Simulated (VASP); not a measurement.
# Ti3Sn (Pm-3m) in VASP: single point with PBEsol

Aim: the single point of Ti3Sn with PBEsol.

Everything below comes from runs of VASP 6.6.1. Logs are shortened: lines on timing, memory, paths and dates and some standing lists are left out, and cuts for length are marked.

## Step 1: Starting point

Symmetry: Pm-3m, No. 221, cubic system. Conventional cell: a = 4.112 Å, b = 4.112 Å, c = 4.112 Å, α = 90.00°, β = 90.00°, γ = 90.00°. Around Ti (site symmetry 4/mmm) lie 8 Ti at 2.91 Å and 4 Sn at 2.91 Å. Sn (site symmetry m-3m) is surrounded by 12 Ti at 2.91 Å.

Measurements of this composition are mostly on another form, of space group No. 194.

## Step 2: Single point, PBEsol

Contents of INCAR:

```
PREC = Accurate
ENCUT = 520
EDIFF = 1E-6
ISMEAR = 1
SIGMA = 0.05
LREAL = F
LASPH = T
NELM = 60
ALGO = Normal
ISIF = 2
LWAVE = F
LCHARG = F
GGA = PS
NBANDS = 33
```

Contents of KPOINTS:

```
regular mesh
0
Gamma
  11 11 11
```

Contents of POSCAR:

```
Ti3Sn
1.0
    4.1124378897      0.0000000000      0.0000000000
    0.0000000000      4.1124378897      0.0000000000
    0.0000000000      0.0000000000      4.1124378897
Ti Sn
3 1
Direct
    0.5000000000      0.5000000000      0.0000000000
    0.5000000000      0.0000000000      0.5000000000
    0.0000000000      0.5000000000      0.5000000000
    0.0000000000      0.0000000000      0.0000000000
```

Potentials or basis: VASP PAW PBE potentials, release 64 (Ti_sv, Sn_d).

Command:

```
$ cat potpaw_PBE.64/Ti_sv/POTCAR potpaw_PBE.64/Sn_d/POTCAR > POTCAR
$ mpirun -np 1 vasp_std > vasp.out
```

OUTCAR:

```text
PREC = Accurate
   ENCUT = 520
   EDIFF = 1E-6
   ISMEAR = 1
   LREAL = F
   LASPH = T
   NELM = 60
   ISIF = 2
   GGA = PS

 ion  position               nearest neighbor table
   1  0.500  0.500  0.000-   2 2.91   3 2.91   4 2.91   2 2.91   3 2.91   2 2.91   4 2.91   2 2.91
                             3 2.91   4 2.91   3 2.91   4 2.91
   2  0.500  0.000  0.500-   1 2.91   3 2.91   4 2.91   1 2.91   4 2.91   1 2.91   3 2.91   1 2.91
                             3 2.91   4 2.91   4 2.91   3 2.91
   3  0.000  0.500  0.500-   1 2.91   2 2.91   4 2.91   1 2.91   4 2.91   2 2.91   4 2.91   4 2.91
                             1 2.91   2 2.91   1 2.91   2 2.91
   4  0.000  0.000  0.000-   1 2.91   2 2.91   3 2.91   2 2.91   3 2.91   1 2.91   3 2.91   3 2.91
                             1 2.91   2 2.91   2 2.91   1 2.91

  LATTYP: Found a simple cubic cell.
 ALAT       =     4.1124378897

  Lattice vectors:

 A1 = (   4.1124378897,   0.0000000000,   0.0000000000)
 A2 = (   0.0000000000,   4.1124378897,   0.0000000000)
 A3 = (   0.0000000000,   0.0000000000,   4.1124378897)

Analysis of symmetry for initial positions (statically):
=====================================================================
 Subroutine PRICEL returns:
 Original cell was already a primitive cell.

 Routine SETGRP: Setting up the symmetry group for a
 simple cubic supercell.

 Subroutine GETGRP returns: Found 48 space group operations
 (whereof 48 operations were pure point group operations)
 out of a pool of 48 trial point group operations.

The static configuration has the point symmetry O_h .

Analysis of symmetry for dynamics (positions and initial velocities):
=====================================================================
 Subroutine PRICEL returns:
 Original cell was already a primitive cell.

 Routine SETGRP: Setting up the symmetry group for a
 simple cubic supercell.

 Subroutine GETGRP returns: Found 48 space group operations
 (whereof 48 operations were pure point group operations)
 out of a pool of 48 trial point group operations.

The dynamic configuration has the point symmetry O_h .

 Subroutine INISYM returns: Found 48 space group operations
 (whereof 48 operations are pure point group operations),
 and found     1 'primitive' translations

----------------------------------------------------------------------------------------

                                     Primitive cell

  volume of cell :      69.5501

  direct lattice vectors                    reciprocal lattice vectors
     4.112437890  0.000000000  0.000000000     0.243164767  0.000000000  0.000000000
     0.000000000  4.112437890  0.000000000     0.000000000  0.243164767  0.000000000
     0.000000000  0.000000000  4.112437890     0.000000000  0.000000000  0.243164767

  length of vectors
     4.112437890  4.112437890  4.112437890     0.243164767  0.243164767  0.243164767

  position of ions in fractional coordinates (direct lattice)
     0.500000000  0.500000000  0.000000000
     0.500000000  0.000000000  0.500000000
     0.000000000  0.500000000  0.500000000
     0.000000000  0.000000000  0.000000000

  ion indices of the primitive-cell ions
   primitive index   ion index
                 1           1
                 2           2
                 3           3
                 4           4

----------------------------------------------------------------------------------------

 KPOINTS: regular mesh

Automatic generation of k-mesh.
 Grid dimensions read from file:
 generate k-points for:   11   11   11

 Generating k-lattice:

  Cartesian coordinates                     Fractional coordinates (reciprocal lattice)
     0.022105888  0.000000000  0.000000000     0.090909091  0.000000000  0.000000000
     0.000000000  0.022105888  0.000000000     0.000000000  0.090909091  0.000000000
     0.000000000  0.000000000  0.022105888     0.000000000  0.000000000  0.090909091

  Length of vectors
     0.022105888  0.022105888  0.022105888

  Shift w.r.t. Gamma in fractional coordinates (k-lattice)
     0.000000000  0.000000000  0.000000000

 Subroutine IBZKPT returns following result:
 ===========================================

 Found     56 irreducible k-points:

 Following reciprocal coordinates:
            Coordinates               Weight
  0.000000  0.000000  0.000000      1.000000
  0.090909  0.000000  0.000000      6.000000
  0.181818  0.000000  0.000000      6.000000
  0.272727  0.000000  0.000000      6.000000
  0.363636  0.000000  0.000000      6.000000
  0.454545  0.000000  0.000000      6.000000
[... 16 lines left out ...]
  0.181818  0.090909  0.090909     24.000000
  0.272727  0.090909  0.090909     24.000000
 [... further k-points ...]
   k-points           NKPTS =     56   k-points in BZ     NKDIM =     56   number of bands    NBANDS=     33
   number of dos      NEDOS =    301   number of ions     NIONS =      4
   total plane-waves  NPLWV =  32768
   dimension x,y,z NGX =    32 NGY =   32 NGZ =   32
   dimension x,y,z NGXF=    64 NGYF=   64 NGZF=   64
   ions per type =               3   1
   NGX,Y,Z   is equivalent  to a cutoff of  12.94, 12.94, 12.94 a.u.
   NGXF,Y,Z  is equivalent  to a cutoff of  25.87, 25.87, 25.87 a.u.
 SYSTEM =  unknown system
   PREC   = accura    normal or accurate (medium, high low for compatibility)
   ISTART =      0    job   : 0-new  1-cont  2-samecut
   ICHARG =      2    charge: 1-file 2-atom 10-const
   ISPIN  =      1    spin polarized calculation?
   LNONCOLLINEAR =      F non collinear calculations
   LSORBIT =      F    spin-orbit coupling
   LASPH  =      T    aspherical Exc in radial PAW
   ENCUT  =  520.0 eV  38.22 Ry    6.18 a.u.   7.65  7.65  7.65*2*pi/ulx,y,z
   NELM   =     60;   NELMIN=  2; NELMDL= -5     # of ELM steps
   EDIFF  = 0.1E-05   stopping-criterion for ELM
   LREAL  =      F    real-space projection
   EDIFFG = 0.1E-04   stopping-criterion for IOM
   NSW    =      0    number of steps for IOM
   IBRION =     -1    ionic relax: 0-MD 1-quasi-New 2-CG
   NFREE  =      0    steps in history (QN), initial steepest desc. (CG)
   ISIF   =      2    stress and relaxation
   ISYM   =      2    0-nonsym 1-usesym 2-fastsym
   POTIM  = 0.5000    time-step for ionic-motion
   TEBEG  =    0.0;   TEEND  =   0.0 temperature during run
   PSTRESS=    0.0 pullay stress
   NELECT =      50.0000    total number of electrons
   NUPDOWN=      -1.0000    fix difference up-down
   EMIN   =  10.00;   EMAX   =-10.00  energy-range for DOS
   EFERMI =   0.00;   METHOD = LEGACY
   ISMEAR =     1;   SIGMA  =   0.05  broadening in eV -4-tet -1-fermi 0-gaus
   EFERMI_NEDOS =   21; number of points for ismear=-14 and -15
   IALGO  =     38    algorithm
   IMIX   =      4    mixing-type and parameters
     AMIX     =   0.40;   BMIX     =  1.00
     AMIX_MAG =   1.60;   BMIX_MAG =  1.00
  volume/ion in A,a.u.               =      17.39       117.34
  Fermi-wavevector in a.u.,A,eV,Ry     =   1.466557  2.771390 29.263249  2.150788
  Thomas-Fermi vector in A             =   2.582280
   LORBIT       =      0    0 simple, 1 ext, 2 COOP (PROOUT), +10 PAW based schemes
   GGA     = PS    functional components
   LHFCALC =     F    Hartree Fock is set to
   AEXX    =    0.0000 exact exchange contribution
   IVDW    =     0    specifies the selected vdW correction
   LEPSILON=     F    determine dielectric tensor
   LRPA    =     F    only Hartree local field effects (RPA)
 non-spin polarized calculation
 Methfessel and Paxton  Order N= 1 SIGMA  =   0.05
  energy-cutoff  :      520.00
  volume of cell :       69.55
 maximum number of plane-waves:      1888
 NGX is ok and might be reduce to    32
   NGX = 15   NGY = 15   NGZ = 15

 number of electron      50.0000010 magnetization

 Free energy of the ion-electron system (eV)
  ---------------------------------------------------
  ext. energy  EPLUGINS =         0.00000000
  ---------------------------------------------------
  free energy    TOTEN  =       -30.52090241 eV

  energy without entropy =      -30.52225800  energy(sigma->0) =      -30.52135427

 E-fermi :   9.6597     XC(G=0): -11.9179

 val. band max:        9.6549579078   @ k =   0.3636   0.2727   0.0909
 cond. band min:       9.6779165828   @ k =   0.1818   0.1818   0.0000
 fundamental gap:      0.0229586750
 Fermi energy:         9.6596841333

 k-point     1 :       0.0000    0.0000    0.0000
  band No.  band energies     occupation
      1     -46.8884      2.00000
      2     -46.7638      2.00000
      3     -46.7638      2.00000
      4     -23.4302      2.00000
      5     -23.4302      2.00000
      6     -23.4302      2.00000
[... 25 lines left out ...]
     32      12.4917      0.00000
     33      12.9341      0.00000

 k-point     2 :       0.0909    0.0000    0.0000
  band No.  band energies     occupation
      1     -46.8862      2.00000
      2     -46.7660      2.00000
      3     -46.7637      2.00000
      4     -23.4253      2.00000
      5     -23.4253      2.00000
      6     -23.4239      2.00000
[... 25 lines left out ...]
     32      12.4884      0.00000
     33      12.8629      0.00000

 k-point     3 :       0.1818    0.0000    0.0000
  band No.  band energies     occupation
      1     -46.8797      2.00000
      2     -46.7724      2.00000
      3     -46.7636      2.00000
      4     -23.4112      2.00000
      5     -23.4112      2.00000
      6     -23.4059      2.00000
[... 25 lines left out ...]
     32      12.4513      0.00000
     33      12.6692      0.00000

 k-point     4 :       0.2727    0.0000    0.0000
  band No.  band energies     occupation
      1     -46.8697      2.00000
      2     -46.7823      2.00000
      3     -46.7635      2.00000
      4     -23.3904      2.00000
      5     -23.3904      2.00000
      6     -23.3793      2.00000
[... 673 lines left out ...]
     32      12.3820      0.00000
     33      12.6816      0.00000

 k-point    23 :       0.1818    0.0909    0.0909
  band No.  band energies     occupation
      1     -46.8755      2.00000
      2     -46.7732      2.00000
      3     -46.7669      2.00000
      4     -23.4308      2.00000
      5     -23.3935      2.00000
      6     -23.3810      2.00000
[... 25 lines left out ...]
     32      12.3594      0.00000
     33      12.4472      0.00000

 k-point    24 :       0.2727    0.0909    0.0909
  band No.  band energies     occupation
      1     -46.8659      2.00000
      2     -46.7827      2.00000
      3     -46.7668      2.00000
      4     -23.4171      2.00000
      5     -23.3752      2.00000
      6     -23.3565      2.00000
[... 25 lines left out ...]
     32      12.1349      0.00000
     33      12.3650      0.00000

 [... further k-points ...]

------------------------ aborting loop because EDIFF is reached ----------------------------------------

  FORCE on cell =-STRESS in cart. coord.  units (eV):
  Direction    XX          YY          ZZ          XY          YZ          ZX
  --------------------------------------------------------------------------------------
  -------------------------------------------------------------------------------------
  Total       -0.0315170     -0.0315170     -0.0315170      0.0000000      0.0000000     -0.0000000
  in kB       -0.7260337     -0.7260337     -0.7260337      0.0000000      0.0000000     -0.0000000
  external PRESSURE =      -0.7260337 kB  Pullay stress =       0.0000000 kB

 VOLUME and BASIS-vectors are now :
 -----------------------------------------------------------------------------
  energy-cutoff  :      520.00
  volume of cell :       69.55
      direct lattice vectors                 reciprocal lattice vectors
     4.112437890  0.000000000  0.000000000     0.243164767  0.000000000  0.000000000
     0.000000000  4.112437890  0.000000000     0.000000000  0.243164767  0.000000000
     0.000000000  0.000000000  4.112437890     0.000000000  0.000000000  0.243164767

 POSITION                                       TOTAL-FORCE (eV/Angst)
 -----------------------------------------------------------------------------------
      2.05622      2.05622      0.00000         0.000000      0.000000      0.000000
      2.05622      0.00000      2.05622         0.000000      0.000000      0.000000
      0.00000      2.05622      2.05622         0.000000      0.000000      0.000000
      0.00000      0.00000      0.00000         0.000000      0.000000      0.000000
 -----------------------------------------------------------------------------------
    total drift:                                0.000000     -0.000000     -0.000000

  FREE ENERGIE OF THE ION-ELECTRON SYSTEM (eV)
  ---------------------------------------------------
  free  energy   TOTEN  =       -30.5209024061 eV

  energy  without entropy=      -30.5222579960  energy(sigma->0) =      -30.52135427
```

Run time: 99 s. Hardware: 1 thread of AMD EPYC 7R43 (Zen 3), shared host; peak memory 0.21 GiB.

What came out:

| Item | Value |
| --- | --- |
| Free energy | -30.5209 eV |
| Pressure | -0.1 GPa |
| Band gap on the k mesh | none (metal or under the smearing width) |

Caveat: the PAW data sets were made with another functional, which shifts forces and pressure a little.
